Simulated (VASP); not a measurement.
# ZnNi (P4/mmm) in VASP: further runs, part 2 of 2

VASP 6.6.1. The steps go on from the part before.

### 4 Single point, r2SCAN

This run uses another cell than the first one, of 11.24 Å³/atom.

POSCAR reads:

```
ZnNi
1.0
    2.6683317697      0.0000000000      0.0000000000
    0.0000000000      2.6683317697      0.0000000000
    0.0000000000      0.0000000000      3.1582059436
Zn Ni
1 1
Direct
    0.5000000000      0.5000000000      0.5000000000
    0.0000000000      0.0000000000      0.0000000000
```

INCAR.step1 reads:

```
PREC = Accurate ; ENCUT = 520
ISMEAR = 0 ; SIGMA = 0.1
LREAL = False ; LASPH = True
NELM = 80 ; NBANDS = 18
GGA = PE ; ALGO = Normal
EDIFF = 1E-4 ; LWAVE = True
LCHARG = False
```

INCAR.step2 reads:

```
PREC = Accurate ; ENCUT = 520
EDIFF = 1E-7 ; ISMEAR = 0
SIGMA = 0.1 ; LREAL = False
LASPH = True ; NELM = 80
ALGO = Normal ; ISIF = 2
LWAVE = False ; LCHARG = False
METAGGA = R2SCAN ; LMIXTAU = True
NBANDS = 18 ; ISTART = 1
```

KPOINTS reads:

```
regular mesh
0
Gamma
  16 16 14
```

Potentials or basis: VASP PAW PBE potentials, release 64 (Zn, Ni).

Command:

```bash
$ cat potpaw_PBE.64/Zn/POTCAR potpaw_PBE.64/Ni/POTCAR > POTCAR
$ cp INCAR.step1 INCAR
$ mpirun -np 1 vasp_std > vasp.out
$ cp INCAR.step2 INCAR
$ mpirun -np 1 vasp_std > vasp.out
```

OUTCAR:

```text
PREC = Accurate
   ENCUT = 520
   EDIFF = 1E-7
   ISMEAR = 0
   LREAL = False
   LASPH = True
   NELM = 80
   ISIF = 2
   METAGGA = R2SCAN
   ISTART = 1

 ion  position               nearest neighbor table
   1  0.500  0.500  0.500-   2 2.46   2 2.46   2 2.46   2 2.46   2 2.46   2 2.46   2 2.46   2 2.46

   2  0.000  0.000  0.000-   1 2.46   1 2.46   1 2.46   1 2.46   1 2.46   1 2.46   1 2.46   1 2.46

  LATTYP: Found a simple tetragonal cell.
 ALAT       =     2.6683317697
 C/A-ratio  =     1.1835881802

  Lattice vectors:

 A1 = (   2.6683317697,   0.0000000000,   0.0000000000)
 A2 = (   0.0000000000,   2.6683317697,   0.0000000000)
 A3 = (   0.0000000000,   0.0000000000,   3.1582059436)

Analysis of symmetry for initial positions (statically):
=====================================================================
 Subroutine PRICEL returns:
 Original cell was already a primitive cell.

 Routine SETGRP: Setting up the symmetry group for a
 simple tetragonal supercell.

 Subroutine GETGRP returns: Found 16 space group operations
 (whereof 16 operations were pure point group operations)
 out of a pool of 16 trial point group operations.

[... 161 lines left out ...]
  energy without entropy =      -21.34718309  energy(sigma->0) =      -21.34852189

 E-fermi :   6.6369     XC(G=0): -14.3378

 val. band max:        6.6351952099   @ k =   0.3750   0.3750   0.2857
 cond. band min:       6.6372653206   @ k =   0.3125   0.1250   0.4286
 fundamental gap:      0.0020701107
 Fermi energy:         6.6369497938

 k-point     1 :       0.0000    0.0000    0.0000
  band No.  band energies     occupation
      1      -4.3741      2.00000
      2      -1.5945      2.00000
      3      -1.5150      2.00000
      4      -0.5904      2.00000
      5      -0.5904      2.00000
      6      -0.3950      2.00000
[... 481 lines left out ...]
      5      -0.5746      2.00000
      6       1.3831      2.00000
[... 10 lines left out ...]
     17      20.9149      0.00000
     18      21.5998      0.00000

 [... further k-points ...]

------------------------ aborting loop because EDIFF is reached ----------------------------------------

  FORCE on cell =-STRESS in cart. coord.  units (eV):
  Direction    XX          YY          ZZ          XY          YZ          ZX
  --------------------------------------------------------------------------------------
  -------------------------------------------------------------------------------------
  Total        0.8611787      0.8611787      0.8305390      0.0000000      0.0000000      0.0000000
  in kB       61.3597743     61.3597743     59.1766717      0.0000000      0.0000000      0.0000000
  external PRESSURE =      60.6320735 kB  Pullay stress =       0.0000000 kB

 VOLUME and BASIS-vectors are now :
 -----------------------------------------------------------------------------
  energy-cutoff  :      520.00
  volume of cell :       22.49
      direct lattice vectors                 reciprocal lattice vectors
     2.668331770  0.000000000  0.000000000     0.374765991  0.000000000  0.000000000
     0.000000000  2.668331770  0.000000000     0.000000000  0.374765991  0.000000000
     0.000000000  0.000000000  3.158205944     0.000000000  0.000000000  0.316635463

 POSITION                                       TOTAL-FORCE (eV/Angst)
 -----------------------------------------------------------------------------------
      1.33417      1.33417      1.57910         0.000000      0.000000      0.000000
      0.00000      0.00000      0.00000         0.000000      0.000000      0.000000
 -----------------------------------------------------------------------------------
    total drift:                               -0.000000      0.000000      0.000000

  FREE ENERGIE OF THE ION-ELECTRON SYSTEM (eV)
  ---------------------------------------------------
  free  energy   TOTEN  =       -21.3498606920 eV

  energy  without entropy=      -21.3471830861  energy(sigma->0) =      -21.34852189
```

OSZICAR.step1:

```text
N       E                     dE             d eps       ncg     rms          rms(c)
DAV:   1     0.100068784236E+03    0.10007E+03   -0.10693E+04 13960   0.190E+03
DAV:   2    -0.365662855697E+01   -0.10373E+03   -0.99201E+02 13034   0.284E+02
DAV:   3    -0.787731608917E+01   -0.42207E+01   -0.41744E+01 14046   0.671E+01
DAV:   4    -0.791959445244E+01   -0.42278E-01   -0.42263E-01 14642   0.606E+00
DAV:   5    -0.792060853273E+01   -0.10141E-02   -0.10140E-02 14088   0.893E-01    0.106E+01
DAV:   6    -0.816380704049E+01   -0.24320E+00   -0.10053E+01 13842   0.544E+01    0.961E+00
DAV:   7    -0.707155760174E+01    0.10922E+01   -0.50124E+00 13946   0.567E+01    0.410E+00
DAV:   8    -0.703009043845E+01    0.41467E-01   -0.15731E-01 17796   0.711E+00    0.156E+00
DAV:   9    -0.702216736588E+01    0.79231E-02   -0.96142E-03 16852   0.129E+00    0.213E-01
DAV:  10    -0.702200216675E+01    0.16520E-03   -0.41214E-04 14088   0.224E-01    0.612E-02
DAV:  11    -0.702199835858E+01    0.38082E-05   -0.25381E-05  6974   0.608E-02
   1 F= -.70219984E+01 E0= -.70206252E+01  d E =-.274641E-02
```

Run time: 7.2 min. Hardware: 1 thread of Oxide Virtual Turin-like, shared host; peak memory 0.23 GiB.

What came out:

```yaml
Free_energy: -21.3499 eV
Pressure: 6.1 GPa
Band_gap_on_the_k_mesh: zero (bands 11 and 12 overlap by 6.73 eV)
```

Levels at points of the mesh, in eV from the Fermi level:
```csv
k point,band 8,band 9,band 10,band 11,band 12,band 13,band 14,band 15
"(0.00, 0.00, 0.00)",-2.38,-1.03,-1.03,-0.84,3.96,10.45,10.45,10.45
"(0.50, 0.00, 0.00)",-2.49,-2.48,-1.65,-1.12,0.44,11.71,11.92,12.94
"(0.50, 0.50, 0.00)",-1.49,-1.49,-0.63,-0.63,-0.28,5.21,5.73,14.06
"(0.00, 0.00, 0.50)",-2.72,-1.56,-1.56,-0.98,-0.89,15.38,15.38,16.28
"(0.50, 0.00, 0.50)",-2.19,-1.67,-1.30,-1.09,-0.77,3.54,4.03,18.81
"(0.50, 0.50, 0.50)",-3.48,-0.85,-0.27,5.80,5.80,5.97,5.97,6.19
```

Caveat: the cell stands under pressure; the PAW data sets were made with another functional, which shifts forces and pressure a little.

### 5 Single point, r2SCAN

This run uses another cell than the first one, of 11.43 Å³/atom.

POSCAR reads:

```
ZnNi
1.0
    2.6827625853      0.0000000000      0.0000000000
    0.0000000000      2.6827625853      0.0000000000
    0.0000000000      0.0000000000      3.1754069589
Zn Ni
1 1
Direct
    0.5000000000      0.5000000000      0.5000000000
    0.0000000000      0.0000000000      0.0000000000
```

INCAR.step1 reads:

```
SYSTEM = ZnNi
PREC     = Accurate       ! precision mode
ENCUT    = 520            ! plane-wave cutoff, eV
ISMEAR   = 0              ! smearing method
SIGMA    = 0.1            ! smearing width, eV
LREAL    = .False.        ! projectors in reciprocal space
LASPH    = .True.         ! aspherical terms in the spheres
NELM     = 100            ! most SCF steps
NBANDS   = 18             ! bands
GGA      = PE             ! functional
ALGO     = Normal         ! electronic algorithm
EDIFF    = 1E-4           ! SCF threshold, eV
LWAVE    = .True.         ! write WAVECAR
LCHARG   = .False.        ! write CHGCAR
```

INCAR.step2 reads:

```
SYSTEM = ZnNi
PREC     = Accurate       ! precision mode
ENCUT    = 520            ! plane-wave cutoff, eV
EDIFF    = 1E-6           ! SCF threshold, eV
ISMEAR   = 0              ! smearing method
SIGMA    = 0.1            ! smearing width, eV
LREAL    = .False.        ! projectors in reciprocal space
LASPH    = .True.         ! aspherical terms in the spheres
NELM     = 100            ! most SCF steps
ALGO     = Normal         ! electronic algorithm
ISIF     = 2              ! what is computed and relaxed
LWAVE    = .False.        ! write WAVECAR
LCHARG   = .False.        ! write CHGCAR
METAGGA  = R2SCAN         ! meta-GGA
LMIXTAU  = .True.       
NBANDS   = 18             ! bands
ISTART   = 1
```

KPOINTS reads:

```
regular mesh
0
Gamma
  16 16 14
  0 0 0
```

Command:

```bash
$ cat potpaw_PBE.64/Zn/POTCAR potpaw_PBE.64/Ni/POTCAR > POTCAR
$ cp INCAR.step1 INCAR
$ mpirun -np 1 vasp_std > vasp.out
$ cp INCAR.step2 INCAR
$ mpirun -np 1 vasp_std > vasp.out
```

Run time: 6.8 min. Hardware: 1 thread of Oxide Virtual Turin-like, shared host; peak memory 0.23 GiB.

The run converged. Its results:

```
Free energy            : -21.3600 eV
Pressure               : 2.9 GPa
Band gap on the k mesh : zero (bands 11 and 12 overlap by 6.66 eV)
```

Stress tensor (GPa, compression positive):
```
2.96 0.00 0.00
0.00 2.96 0.00
0.00 0.00 2.81
```

Levels at points of the mesh, in eV from the Fermi level:
| k point | band 9 | band 10 | band 11 | band 12 | band 13 | band 14 |
| --- | --- | --- | --- | --- | --- | --- |
| (0.00, 0.00, 0.00) | -1.01 | -1.01 | -0.82 | 3.93 | 10.32 | 10.34 |
| (0.50, 0.00, 0.00) | -2.42 | -1.61 | -1.09 | 0.43 | 11.57 | 11.80 |
| (0.50, 0.50, 0.00) | -1.47 | -0.59 | -0.59 | -0.27 | 5.10 | 5.64 |
| (0.00, 0.00, 0.50) | -1.52 | -1.52 | -0.96 | -0.87 | 15.20 | 15.20 |
| (0.50, 0.00, 0.50) | -1.62 | -1.27 | -1.07 | -0.76 | 3.46 | 3.95 |
| (0.50, 0.50, 0.50) | -0.83 | -0.26 | 5.74 | 5.74 | 5.90 | 5.90 |

Caveat: the PAW data sets were made with another functional, which shifts forces and pressure a little.

### 6 Summary

| cell | gap on the mesh (eV) | pressure (GPa) |
| --- | --- | --- |
| a = 2.611, b = 2.611, c = 3.088 Å, 2 atoms | none | 21.2 |
| a = 2.647, b = 2.647, c = 3.132 Å, 2 atoms | none | 11.1 |
| a = 2.668, b = 2.668, c = 3.158 Å, 2 atoms | none | 6.1 |
| a = 2.683, b = 2.683, c = 3.175 Å, 2 atoms | none | 2.9 |

Alike in all rows: task single point; level r2SCAN; potentials or basis VASP PAW PBE potentials, release 64 (Zn, Ni); no spin polarisation; k mesh 16 × 16 × 14; cutoff (eV) 520; smearing gaussian 0.1 eV.

Caveats: the PAW data sets were made with another functional, which shifts forces and pressure a little; the cell stands under pressure (at least some runs).

Absolute energies hang on the potentials; compare differences alone.
